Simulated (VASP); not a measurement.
# Rb2Te: band edges, masses and strain, part 3 of 9

Wanted: where the band edges of Rb2Te lie, how heavy the carriers are and how strain moves the gap. The start is a computed cell from the Materials Project.

VASP 6.6.1, plane waves and PAW; the level of theory is named at each step.

Still holding for the runs below: LASPH is switched on together with spin-orbit coupling, so the change from the scalar run holds both.

So far, least gap on mesh and path (eV): step 3 (bands on a dense mesh, LDA) 1.66; step 5 (bands with spin-orbit coupling, LDA, spin-orbit coupling) 1.48.

**6. Effective masses with spin-orbit coupling**

Level of this step: LDA, spin-orbit coupling; plane waves and PAW (Rb_sv, Te) (VASP).

The masses are taken again with the coupling, at the edges of the step before.

INCAR reads:

```
SYSTEM = Rb2Te
PREC = Accurate
ENCUT = 400
EDIFF = 1E-08
NELM = 100
ISMEAR = 0
SIGMA = 0.02
LREAL = .FALSE.
ALGO = Normal
GGA = CA
LNONCOLLINEAR = .TRUE.
MAGMOM = 0 0 0 0 0 0 0 0 0
NBANDS = 36
GGA_COMPAT = .FALSE.
LASPH = .TRUE.
LSORBIT = .TRUE.
LORBIT = 11
LWAVE = .FALSE.
LCHARG = .FALSE.
KPAR = 4
```

POSCAR reads:

```
Rb2Te
1.0
    0.0000000000      4.2811040000      4.2811040000
    4.2811040000      0.0000000000      4.2811040000
    4.2811040000      4.2811040000      0.0000000000
Rb Te
2 1
Direct
    0.2500000000      0.2500000000      0.2500000000
    0.7500000000      0.7500000000      0.7500000000
    0.0000000000      0.0000000000      0.0000000000
```

KPOINTS reads:

```
Automatic mesh
0
Gamma
6 6 6
0 0 0
```

KPOINTS_OPT reads:

```
points round the band edges
26
Reciprocal
  0.5000000000   0.0000000000   0.5000000000 1
  0.0000000000   0.0000000000   0.0000000000 1
  0.5000000000  -0.0054508709   0.4945491291 1
  0.5000000000   0.0054508709   0.5054508709 1
  0.4945491291   0.0000000000   0.4945491291 1
  0.5054508709   0.0000000000   0.5054508709 1
  0.4945491291  -0.0054508709   0.5000000000 1
  0.5054508709   0.0054508709   0.5000000000 1
  0.5000000000  -0.0204407659   0.4795592341 1
  0.5000000000   0.0204407659   0.5204407659 1
  0.4795592341   0.0000000000   0.4795592341 1
  0.5204407659   0.0000000000   0.5204407659 1
  0.4795592341  -0.0204407659   0.5000000000 1
  0.5204407659   0.0204407659   0.5000000000 1
 -0.0000000000  -0.0054508709  -0.0054508709 1
  0.0000000000   0.0054508709   0.0054508709 1
 -0.0054508709   0.0000000000  -0.0054508709 1
  0.0054508709   0.0000000000   0.0054508709 1
 -0.0054508709  -0.0054508709   0.0000000000 1
  0.0054508709   0.0054508709   0.0000000000 1
 -0.0000000000  -0.0204407659  -0.0204407659 1
  0.0000000000   0.0204407659   0.0204407659 1
 -0.0204407659   0.0000000000  -0.0204407659 1
  0.0204407659   0.0000000000   0.0204407659 1
 -0.0204407659  -0.0204407659   0.0000000000 1
  0.0204407659   0.0204407659   0.0000000000 1
```

The projector-augmented-wave data sets are Rb_sv and Te (LDA family, release 64).

On the command line:

```console
$ mpirun -np 4 vasp_ncl
```

Output:

```text
[... set-up lines as in an earlier step ...]
 entering main loop
       N       E                     dE             d eps       ncg     rms          rms(c)
[... 12 cycles as in an earlier step ...]
DAV:  13    -0.907406601297E+01   -0.21513E-04   -0.29159E-05  1664   0.150E-02    0.278E-02
DAV:  14    -0.907407952644E+01   -0.13513E-04   -0.13327E-05  1244   0.167E-02    0.790E-03
DAV:  15    -0.907408029161E+01   -0.76517E-06   -0.37175E-06  1488   0.720E-03    0.376E-03
DAV:  16    -0.907408016603E+01    0.12558E-06   -0.73083E-07  1392   0.440E-03    0.104E-03
DAV:  17    -0.907408013407E+01    0.31959E-07   -0.64286E-08  1596   0.126E-03    0.600E-04
DAV:  18    -0.907408013934E+01   -0.52671E-08   -0.20333E-08  1104   0.646E-04
   1 F= -.90740801E+01 E0= -.90740801E+01  d E =-.131916E-15  mag=     0.0000    -0.0000     0.0000
 Start KPOINTS_OPT (optional k-point list driver)
k-point batch [1-16\26]
       N       E                     dE             ncg
DAV:   1    -0.186242381703E+04   -0.81733E+04     1152
DAV:   2    -0.390452886677E+04   -0.20421E+04     1404
DAV:   3    -0.410738986615E+04   -0.20286E+03     1644
DAV:   4    -0.411519712137E+04   -0.78073E+01     1808
DAV:   5    -0.411544090816E+04   -0.24379E+00     1596
DAV:   6    -0.411544534935E+04   -0.44412E-02     1784
DAV:   7    -0.411544544379E+04   -0.94444E-04     1692
DAV:   8    -0.411544544640E+04   -0.26085E-05     1848
DAV:   9    -0.411544544646E+04   -0.57764E-07     1476
DAV:  10    -0.411544544646E+04   -0.13879E-08     1152
k-point batch [17-26\26]
       N       E                     dE             ncg
DAV:   1     0.733931254492E+03   -0.13383E+04      720
DAV:   2    -0.525568866032E+03   -0.12595E+04      912
DAV:   3    -0.632586306566E+03   -0.10702E+03      928
DAV:   4    -0.637159662858E+03   -0.45734E+01     1208
DAV:   5    -0.637261709218E+03   -0.10205E+00     1072
DAV:   6    -0.637263827172E+03   -0.21180E-02     1144
DAV:   7    -0.637263878292E+03   -0.51120E-04     1088
DAV:   8    -0.637263880700E+03   -0.24081E-05     1176
DAV:   9    -0.637263880751E+03   -0.50721E-07      952
DAV:  10    -0.637263880754E+03   -0.27142E-08      744
```

It took 54 s on 4 MPI ranks of Intel Xeon 6975P-C (Granite Rapids), shared host; peak memory 1.8 GiB; 3.5 min of CPU time.

From OUTCAR (step 6):

```text
   NELECT =      24.0000    total number of electrons

 E-fermi :  -0.0265

 k-point     1 :       0.0000    0.0000    0.0000
  band No.  band energies     occupation
    ...
     20      -0.9486      1.00000
     21      -0.3302      1.00000
     22      -0.3302      1.00000
     23      -0.3302      1.00000
     24      -0.3302      1.00000
     25       1.3435      0.00000
     26       1.3435      0.00000
     27       3.9197      0.00000
     28       3.9197      0.00000
     29       3.9197      0.00000
    ...

  Total       -1.1961142     -1.1961142     -1.1961142      0.0000000      0.0000000      0.0000000
  in kB      -12.2119750    -12.2119750    -12.2119750      0.0000000      0.0000000      0.0000000
  external PRESSURE =     -12.2119750 kB  Pullay stress =       0.0000000 kB

 POSITION                                       TOTAL-FORCE (eV/Angst)
 -----------------------------------------------------------------------------------
      2.14055      2.14055      2.14055         0.000000      0.000000     -0.000000
      6.42166      6.42166      6.42166         0.000000      0.000000      0.000000
      0.00000      0.00000      0.00000        -0.000000     -0.000000     -0.000000
 -----------------------------------------------------------------------------------
    total drift:                                0.000000      0.000000      0.000000

  FREE ENERGIE OF THE ION-ELECTRON SYSTEM (eV)
  ---------------------------------------------------
  free  energy   TOTEN  =        -9.0740801393 eV

  energy  without entropy=       -9.0740801393  energy(sigma->0) =       -9.07408014

 Spin-Orbit-Coupling matrix elements
 Ion:    1  E_soc:     -0.0581848
 Ion:    2  E_soc:     -0.0581848
 Ion:    3  E_soc:     -0.2028666

 magnetization (x)
# of ion       s       p       d       tot
------------------------------------------
    1        0.000   0.000   0.000   0.000
    2       -0.000   0.000   0.000  -0.000
    3        0.000   0.000  -0.000   0.000
--------------------------------------------------
tot          0.000   0.000   0.000   0.000

 magnetization (y)
# of ion       s       p       d       tot
------------------------------------------
    1        0.000   0.000   0.000   0.000
    2        0.000   0.000   0.000   0.000
    3        0.000   0.000   0.000   0.000
--------------------------------------------------
tot          0.000   0.000   0.000   0.000

[... 10 parts as in an earlier step ...]

[... 8 further parts left out ...]
```

Numbers from this step:

| Item | Value |
| --- | --- |
| SCF cycles | 18 |
| Fermi energy | -0.0265 eV |
| pressure | -1.221 GPa |

The spin moment in the PAW sphere vanishes on all atoms.

On-site spin-orbit energy by atom:

| atom | on-site spin-orbit energy (eV) |
| --- | --- |
| Rb1 | -0.058 |
| Rb2 | -0.058 |
| Te3 | -0.203 |

Central differences; holes have negative curvature. Effective masses along the Cartesian axes:

| edge | band from the gap | direction | step (Å⁻¹) | mass (electron masses) |
| --- | --- | --- | --- | --- |
| VBM | -1 | x | 0.008 | -1.637 |
| VBM | -2 | x | 0.008 | -1.637 |
| VBM | -1 | y | 0.008 | -4.508 |
| VBM | -2 | y | 0.008 | -4.508 |
| VBM | -1 | z | 0.008 | -1.637 |
| VBM | -2 | z | 0.008 | -1.637 |
| VBM | -1 | x | 0.03 | -1.648 |
| VBM | -2 | x | 0.03 | -1.648 |
| VBM | -1 | y | 0.03 | -4.511 |
| VBM | -2 | y | 0.03 | -4.511 |
| VBM | -1 | z | 0.03 | -1.648 |
| VBM | -2 | z | 0.03 | -1.648 |
| CBM | 1 | x | 0.008 | 0.2764 |
| CBM | 2 | x | 0.008 | 0.2764 |
| CBM | 1 | y | 0.008 | 0.2764 |
| CBM | 2 | y | 0.008 | 0.2764 |
| CBM | 1 | z | 0.008 | 0.2764 |
| CBM | 2 | z | 0.008 | 0.2764 |
| CBM | 1 | x | 0.03 | 0.2776 |
| CBM | 2 | x | 0.03 | 0.2776 |
| CBM | 1 | y | 0.03 | 0.2776 |
| CBM | 2 | y | 0.03 | 0.2776 |
| CBM | 1 | z | 0.03 | 0.2776 |
| CBM | 2 | z | 0.03 | 0.2776 |

(Continued in part 4 of 9.)

[Lines on the potential files, build, host, timing and source positions are cut from VASP's logs without a mark.]

[Logs are printed without paths, hosts, clocks, repeated set-up lines and the standing remarks that a program may print on its own settings, such as how far it seeks lower states.]

[Hosts, paths, dates, database ids (printed as entryN), source tags and the programs' standing remarks are cut or masked in the printed files.]

[In band tables of VASP the shares of atoms and orbitals are scaled to a sum of 1 inside the atoms' spheres.]
